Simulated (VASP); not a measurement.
# LiHf4Si4O16 (a cell with a defect) in VASP: a series of runs, part 2 of 2

VASP 6.6.1. Earlier steps stand in the parts before.

### Step 3. Relaxation of the atoms, PBE

Contents of INCAR:

```
PREC     = Accurate       # precision mode
ENCUT    = 650            # plane-wave cutoff, eV
EDIFF    = 1E-7           # SCF threshold, eV
ISMEAR   = -1             # smearing method
SIGMA    = 0.01           # smearing width, eV
LREAL    = Auto         
LASPH    = True           # aspherical terms in the spheres
NELM     = 120            # most SCF steps
ALGO     = Normal         # electronic algorithm
ISIF     = 2              # what is computed and relaxed
LWAVE    = False          # write WAVECAR
LCHARG   = False          # write CHGCAR
GGA      = PE             # functional
IBRION   = 2              # ionic algorithm
NSW      = 90             # ionic steps
EDIFFG   = -0.02          # ionic threshold
NELECT   = 154.0        
GGA_COMPAT= False        
NELMIN   = 4            
ISYM     = -1
```

Contents of KPOINTS:

```
explicit points
1
Reciprocal
  0.25000000   0.25000000   0.25000000 1
```

Contents of POSCAR:

```
LiHf4Si4O16
1.0
    6.6465279200      0.0000000000      0.0000000000
    0.0000000000      6.6465279200      0.0000000000
    0.0000000000      0.0000000000      6.0147349600
Hf Si O Li
4 4 16 1
Direct
    0.0000000000      0.0000000000      0.0000000000
    0.5000000000      0.5000000000      0.5000000000
    0.0000000000      0.5000000000      0.2500000000
    0.5000000000      0.0000000000      0.7500000000
    0.0000000000      0.5000000000      0.7500000000
    0.5000000000      0.0000000000      0.2500000000
    0.0000000000      0.0000000000      0.5000000000
    0.5000000000      0.5000000000      0.0000000000
    0.0000000000      0.8158195100      0.3189105000
    0.5000000000      0.3158195100      0.8189105000
    0.1841804900      0.5000000000      0.5689105000
    0.6841804900      0.0000000000      0.0689105000
    0.3158195100      0.0000000000      0.0689105000
    0.8158195100      0.5000000000      0.5689105000
    0.0000000000      0.1841804900      0.3189105000
    0.5000000000      0.6841804900      0.8189105000
    0.3158195100      0.5000000000      0.1810895000
    0.8158195100      0.0000000000      0.6810895000
    0.0000000000      0.6841804900      0.9310895000
    0.5000000000      0.1841804900      0.4310895000
    0.0000000000      0.3158195100      0.9310895000
    0.5000000000      0.8158195100      0.4310895000
    0.1841804900      0.0000000000      0.6810895000
    0.6841804900      0.5000000000      0.1810895000
    0.7268890000      0.2268890000      0.2500000000
```

Potentials or basis: VASP PAW PBE potentials, release 64 (Hf_pv, Si, O, Li_sv).

On the command line:

```sh
cat potpaw_PBE.64/Hf_pv/POTCAR potpaw_PBE.64/Si/POTCAR potpaw_PBE.64/O/POTCAR potpaw_PBE.64/Li_sv/POTCAR > POTCAR
mpirun -np 1 vasp_std > vasp.out
```

Wall time 20 min (1 thread of AMD EPYC 7R13 (Zen 3), shared host); peak memory 0.4 GiB.

It converged, with:

```yaml
Free_energy: -226.0505 eV
Energy_gained_by_relaxing: 25.3 meV/atom
Ionic_steps: 23
Largest_force_after_relaxing: 0.019 eV/Å
```

Forces on the atoms (eV/Å):
```
Hf  -0.003  0.012 -0.007
Hf   0.009  0.003  0.007
Hf  -0.003 -0.004 -0.003
Hf  -0.008 -0.012  0.000
Si  -0.001 -0.001  0.005
Si  -0.012 -0.007 -0.008
Si   0.000  0.002  0.004
Si   0.002 -0.003 -0.007
O    0.006  0.003  0.002
O    0.006 -0.010 -0.012
O    0.011  0.003 -0.004
O    0.003  0.001  0.003
O    0.009 -0.002  0.007
O   -0.001  0.001 -0.010
O    0.005 -0.006 -0.004
O    0.001  0.003  0.005
O    0.001  0.003 -0.002
O   -0.014  0.004  0.012
O    0.002  0.006  0.002
O   -0.003  0.005  0.000
O    0.000  0.004  0.005
O   -0.005 -0.002  0.000
O    0.004  0.001 -0.006
O   -0.005  0.002  0.005
Li  -0.002 -0.007  0.007
```

The path:
| step | energy change (eV) | largest force (eV/Å) | pressure (GPa) |
| --- | --- | --- | --- |
| 1 | 0.0000 | 4.0914 | -4.36 |
| 2 | 0.4001 | 5.9743 | -3.81 |
| 3 | -0.4482 | 1.1147 | -4.63 |
| 4 | -0.5539 | 0.9057 | -4.64 |
| 5 | -0.5727 | 0.5367 | -4.72 |
| 6 | -0.5991 | 0.5988 | -4.27 |
| 7 | -0.6030 | 0.3551 | -4.41 |
| 8 | -0.6164 | 0.2749 | -4.42 |
| 9 | -0.6172 | 0.2245 | -4.42 |
| 10 | -0.6247 | 0.1863 | -4.64 |
| 11 | -0.6247 | 0.1862 | -4.64 |
| 12 | -0.6298 | 0.0777 | -4.62 |
| 13 | -0.6304 | 0.1194 | -4.61 |
| 14 | -0.6311 | 0.1394 | -4.56 |
| 15 | -0.6314 | 0.0639 | -4.57 |
| 16 | -0.6321 | 0.0446 | -4.60 |
| 17 | -0.6322 | 0.0636 | -4.61 |
| 18 | -0.6324 | 0.0683 | -4.62 |
| 19 | -0.6325 | 0.0254 | -4.62 |
| 20 | -0.6326 | 0.0211 | -4.61 |
| 21 | -0.6327 | 0.0324 | -4.61 |
| 22 | -0.6328 | 0.0203 | -4.61 |
| 23 | -0.6328 | 0.0186 | -4.61 |

Final structure:
```xyz
25
Lattice="6.6465 0.0000 0.0000 0.0000 6.6465 0.0000 0.0000 0.0000 6.0147" Properties=species:S:1:pos:R:3 pbc="T T T"
Hf    0.0165    6.6212    5.9677
Hf    3.2933    3.3438    3.0555
Hf    0.0953    3.4124    1.5035
Hf    3.3270    6.6463    4.5103
Si    6.6227    3.3021    4.5108
Si    3.2320    6.5564    1.5036
Si    0.0131    0.0097    3.0101
Si    3.3361    3.3355    6.0115
O     0.0230    5.4536    1.8957
O     3.3197    2.1012    4.9228
O     1.2194    3.3312    3.4289
O     4.5215    0.0186    0.4592
O     2.0658    6.6045    0.3809
O     5.4127    3.3116    3.3990
O     6.6273    1.2511    1.9223
O     3.3461    4.5642    4.9353
O     2.1283    3.3380    1.1049
O     5.4212    6.6371    4.0940
O     0.0001    4.5402    5.5981
O     3.3382    1.1965    2.5531
O     6.6259    2.0873    5.6180
O     3.2730    5.3869    2.6219
O     1.2382    0.0128    4.0902
O     4.5724    3.2991    1.0898
Li    4.8742    1.5515    1.5082
```

Levels at points of the mesh, in eV from the Fermi level:
```
           k point  band 75  band 76  band 77  band 78  band 79  band 80
(0.25, 0.25, 0.25)    -0.67    -0.60    -0.36     5.32     5.46     5.51
```

Caveat: the cell carries a net charge on a neutralising background, which shifts energy and pressure; the cell is charged against a uniform background, so pressure and absolute levels hang on convention; spin-orbit coupling is left out, which moves the levels of the heavy elements.

### Step 4. Relaxation of the atoms, PBE

Contents of INCAR:

```
  ALGO = Normal
  EDIFF = 1E-7
  EDIFFG = -0.02
  ENCUT = 650
  GGA = PE
  GGA_COMPAT = F
  IBRION = 2
  ISIF = 2
  ISMEAR = -1
  ISYM = -1
  LASPH = T
  LCHARG = F
  LREAL = Auto
  LWAVE = F
  NELECT = 154.0
  NELM = 120
  NELMIN = 4
  NSW = 90
  PREC = Accurate
  SIGMA = 0.01
```

KPOINTS is that of step 3.

Contents of POSCAR:

```
LiHf4Si4O16
1.0
    6.6465279200      0.0000000000      0.0000000000
    0.0000000000      6.6465279200      0.0000000000
    0.0000000000      0.0000000000      6.0147349600
Hf Si O Li
4 4 16 1
Direct
    0.0000000000      0.0000000000      0.0000000000
    0.5000000000      0.5000000000      0.5000000000
    0.0000000000      0.5000000000      0.2500000000
    0.5000000000      0.0000000000      0.7500000000
   -0.0031707000      0.4973958100      0.7497165600
    0.5000000000      0.0000000000      0.2500000000
    0.0000000000      0.0000000000      0.5000000000
    0.5027254600      0.5014248900     -0.0005431600
    0.0036463600      0.8211066300      0.3157910300
    0.5000000000      0.3158195100      0.8189105000
    0.1839127200      0.5016251500      0.5707907100
    0.6841804900      0.0000000000      0.0689105000
    0.3112757800     -0.0063795200      0.0637679400
    0.8158195100      0.5000000000      0.5689105000
    0.0000000000      0.1841804900      0.3189105000
    0.5048503300      0.6864914300      0.8216327900
    0.3208640300      0.5021610100      0.1826426000
    0.8158195100      0.0000000000      0.6810895000
   -0.0002307000      0.6835778000      0.9297112100
    0.5000000000      0.1841804900      0.4310895000
    0.0000000000      0.3158195100      0.9310895000
    0.4923239100      0.8107260100      0.4352217300
    0.1862340400      0.0024886700      0.6791562700
    0.6841804900      0.5000000000      0.1810895000
    0.7731110000      0.2268890000      0.5000000000
```

On the command line:

```sh
cat potpaw_PBE.64/Hf_pv/POTCAR potpaw_PBE.64/Si/POTCAR potpaw_PBE.64/O/POTCAR potpaw_PBE.64/Li_sv/POTCAR > POTCAR
mpirun -np 1 vasp_std > vasp.out
```

Run time: 29 min. Hardware: 1 thread of AMD EPYC 7R13 (Zen 3), shared host; peak memory 0.41 GiB.

Results (log left out):

| Quantity | Value |
| --- | --- |
| Free energy | -226.0598 eV |
| Energy gained by relaxing | 32.7 meV/atom |
| Ionic steps | 26 |
| Largest force after relaxing | 0.015 eV/Å |

Forces in eV/Å, atoms in the order of the input:
```
Hf   0.004  0.002 -0.002
Hf  -0.001  0.004 -0.001
Hf  -0.007 -0.001  0.004
Hf   0.000  0.003 -0.008
Si  -0.001 -0.009  0.000
Si   0.011  0.003  0.005
Si   0.004  0.007  0.006
Si  -0.006  0.012 -0.007
O    0.001 -0.013 -0.008
O   -0.004  0.003 -0.002
O   -0.002  0.002 -0.002
O   -0.005  0.005 -0.006
O    0.000 -0.003  0.004
O   -0.002  0.004  0.008
O    0.002 -0.004  0.003
O    0.006 -0.004  0.008
O    0.001 -0.001 -0.001
O   -0.001  0.000 -0.007
O    0.001  0.000  0.000
O   -0.005 -0.006 -0.006
O   -0.004  0.003  0.002
O   -0.002 -0.001  0.000
O    0.006  0.000 -0.001
O   -0.006  0.002  0.007
Li   0.009 -0.008  0.004
```

Step by step:
```tsv
step	energy change (eV)	largest force (eV/Å)	pressure (GPa)
1	0.0000	4.0412	-4.36
2	0.7772	6.6948	-2.94
3	-0.5970	1.2629	-4.59
4	-0.7142	0.9699	-4.53
5	-0.7366	0.6362	-4.65
6	-0.7661	0.6517	-4.28
7	-0.7748	0.3596	-4.43
8	-0.7940	0.3574	-4.40
9	-0.7945	0.2872	-4.41
10	-0.8057	0.2347	-4.61
11	-0.8057	0.2414	-4.62
12	-0.8127	0.1223	-4.62
13	-0.8132	0.1660	-4.62
14	-0.8142	0.1828	-4.57
15	-0.8153	0.0689	-4.59
16	-0.8162	0.0769	-4.60
17	-0.8162	0.0899	-4.60
18	-0.8169	0.0544	-4.62
19	-0.8171	0.0545	-4.63
20	-0.8174	0.0266	-4.63
21	-0.8174	0.0495	-4.62
22	-0.8176	0.0279	-4.62
23	-0.8177	0.0308	-4.61
24	-0.8179	0.0206	-4.62
25	-0.8179	0.0262	-4.62
26	-0.8179	0.0153	-4.62
```

Final structure:
```
CELL_PARAMETERS angstrom
6.64653 0.00000 0.00000
0.00000 6.64653 0.00000
0.00000 0.00000 6.01473
ATOMIC_POSITIONS crystal
Hf 0.99981 0.00027 0.99996
Hf 0.48576 0.51434 0.50016
Hf 0.00468 0.50239 0.24191
Hf 0.49787 0.99574 0.75800
Si 0.99802 0.50169 0.75045
Si 0.49816 0.00197 0.24947
Si 0.01387 0.98634 0.50000
Si 0.50362 0.49658 0.00005
O 0.00807 0.81094 0.31327
O 0.50321 0.31472 0.81496
O 0.17984 0.50306 0.56636
O 0.68459 0.99954 0.06930
O 0.31402 0.00371 0.06975
O 0.81220 0.49709 0.56849
O 0.99803 0.18031 0.32612
O 0.49996 0.68367 0.82006
O 0.31657 0.50032 0.17996
O 0.81977 0.00272 0.67359
O 0.99621 0.68606 0.93000
O 0.50245 0.18795 0.43133
O 0.00074 0.31554 0.93092
O 0.49705 0.82029 0.43371
O 0.18920 0.99193 0.68683
O 0.68557 0.49665 0.18504
Li 0.76629 0.23369 0.49820
```

Levels at points of the mesh, in eV from the Fermi level:
```tsv
k point	band 74	band 75	band 76	band 77	band 78	band 79	band 80	band 81
(0.25, 0.25, 0.25)	-0.73	-0.66	-0.62	-0.35	5.31	5.48	5.53	5.62
```

Caveat: the cell carries a net charge on a neutralising background, which shifts energy and pressure; the cell is charged against a uniform background, so pressure and absolute levels hang on convention; spin-orbit coupling is left out, which moves the levels of the heavy elements.
